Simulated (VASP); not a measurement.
# YB6: pressure against volume scale, fitted and tested on a withheld row

System: YB6, 1 Y and 6 B in the cell, space group Pm-3m. From the study “A VASP study of YB6 (LDA): structure first, properties next”.

Method: LDA; plane waves and PAW (Y_sv, B) (VASP 6.6.1). Settings shared by all rows: PAW datasets (Y_sv, B), PAW release LDA 64, 6×6×6 k-mesh, ENCUT 420 eV, ISMEAR 0, SIGMA 0.05 eV. Spin-orbit coupling is left out; it would split some degenerate bands. With an odd electron count and no spin the cell is a metal by construction. Modes at Γ alone can't show that the crystal is stable at other wave vectors. No search among competing phases was made, and a listed structure need not be the one stable at ambient conditions. All values are for a static lattice at zero temperature.

Computed values, one withheld:

```tsv
volume scale	pressure (GPa)
0.94	13.00
0.96	?
0.98	3.93
1	-0.04
1.02	-3.62
1.04	-6.92
1.06	-9.92
```

Q: Choose a law, fit it, and give the withheld pressure (volume scale = 0.96).

**Law.** The bulk modulus is B = −dP/d ln V, and it changes with volume, so the pressure is fitted as a parabola in u = ln(V/1). In symbols, P = c0 + c1 u + c2 u², with pressure in GPa.

**Fit.** Least squares on 6 rows gives c0 = -0.02458, c1 = -189.398 and c2 = 339.555.

```tsv
volume scale	u	computed	fit	computed − fit
0.94	-0.061875	13.00	12.995	0.005
0.98	-0.020203	3.93	3.940	-0.010
1	0	-0.04	-0.025	-0.015
1.02	0.019803	-3.62	-3.642	0.022
1.04	0.039221	-6.92	-6.931	0.011
1.06	0.058269	-9.92	-9.908	-0.012
```

At V = 1, where u = 0, the slope gives B = −dP/d ln V = 189 GPa. The fit crosses zero pressure at u = -1.3e-4, V = 0.9999.

**Prediction.** At volume scale = 0.96, u = -0.040822, so the law predicts 8.273 GPa. The computed value is 8.25 GPa, 0.023 below the prediction (0.3 % of it). The row lies between fitted rows, so this is an interpolation. The miss is 1.7 times the rms residual of the fit, 0.014.

Wall times in the study that this comes from, which may hold more runs than are used here (VASP, SCF, LDA, YB6, 7 atoms, k-mesh 6×6×6, cutoff 420 eV): 7 runs, 5.8 to 7 s each, on 4 MPI ranks of Intel Xeon 6975P-C (Granite Rapids), shared host.

[Lines on the potential files, build, host, timing and source positions are cut from VASP's logs without a mark.]

[Logs are printed without paths, hosts, clocks, repeated set-up lines and the standing remarks that a program may print on its own settings, such as how far it seeks lower states.]

[Hosts, paths, dates, database ids (printed as entryN), source tags and the programs' standing remarks are cut or masked in the printed files.]

[A measured line is paired with the nearest computed mode of its activity, which favours agreement.]

[In band tables of VASP the shares of atoms and orbitals are scaled to a sum of 1 inside the atoms' spheres.]
